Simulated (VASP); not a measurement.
Runs of VASP 6.6.1 on Nb2CS2. The cell holds a slab with vacuum, 10 atoms: a = 3.274 Å, b = 3.274 Å, c = 28.751 Å, α = 90.00°, β = 90.00°, γ = 120.00°. 

```csv
level,potentials or basis,gap on the mesh (eV),largest force (eV/Å),work function (eV)
PW91,"VASP PAW PBE potentials, release 64 (S, Nb_sv, C)",none,(a),5.91
LDA,"VASP PAW LDA potentials, release 64 (S, Nb_sv, C)",none,3.31,6.10
BLYP,"VASP PAW PBE potentials, release 64 (S, Nb_sv, C)",none,3.81,5.64
PBEsol,"VASP PAW PBE potentials, release 64 (S, Nb_sv, C)",none,3.40,5.88
RPBE,"VASP PAW PBE potentials, release 64 (S, Nb_sv, C)",none,(b),5.75
revPBE,"VASP PAW PBE potentials, release 64 (S, Nb_sv, C)",none,3.62,5.75
PBE,"VASP PAW PBE potentials, release 64 (S, Nb_sv, C)",none,3.57,5.85
```

Alike in all rows: task work function; no spin polarisation; cell as given; k mesh 7 × 7 × 1; cutoff (eV) 520; smearing fermi-dirac 0.05 eV.

Q: Estimate the missing entries.

A: (a) 3.61; (b) 3.64.

Caveats: the PAW data sets were made with another functional, which shifts forces and pressure a little (some runs).

A k mesh can miss the band edges, and the runs leave out spin-orbit coupling on Nb.

A gap of «none» marks a metal or a gap under the smearing width.

Time and hardware: 7 timed runs behind this needed 2.3 to 4.3 min of wall time each (median 2.4 min), on one MPI rank of AMD EPYC 9R45 (Zen 5). Launch command: `mpirun -np 1 vasp_std > vasp.out`. The hosts were shared, so the times are rough.
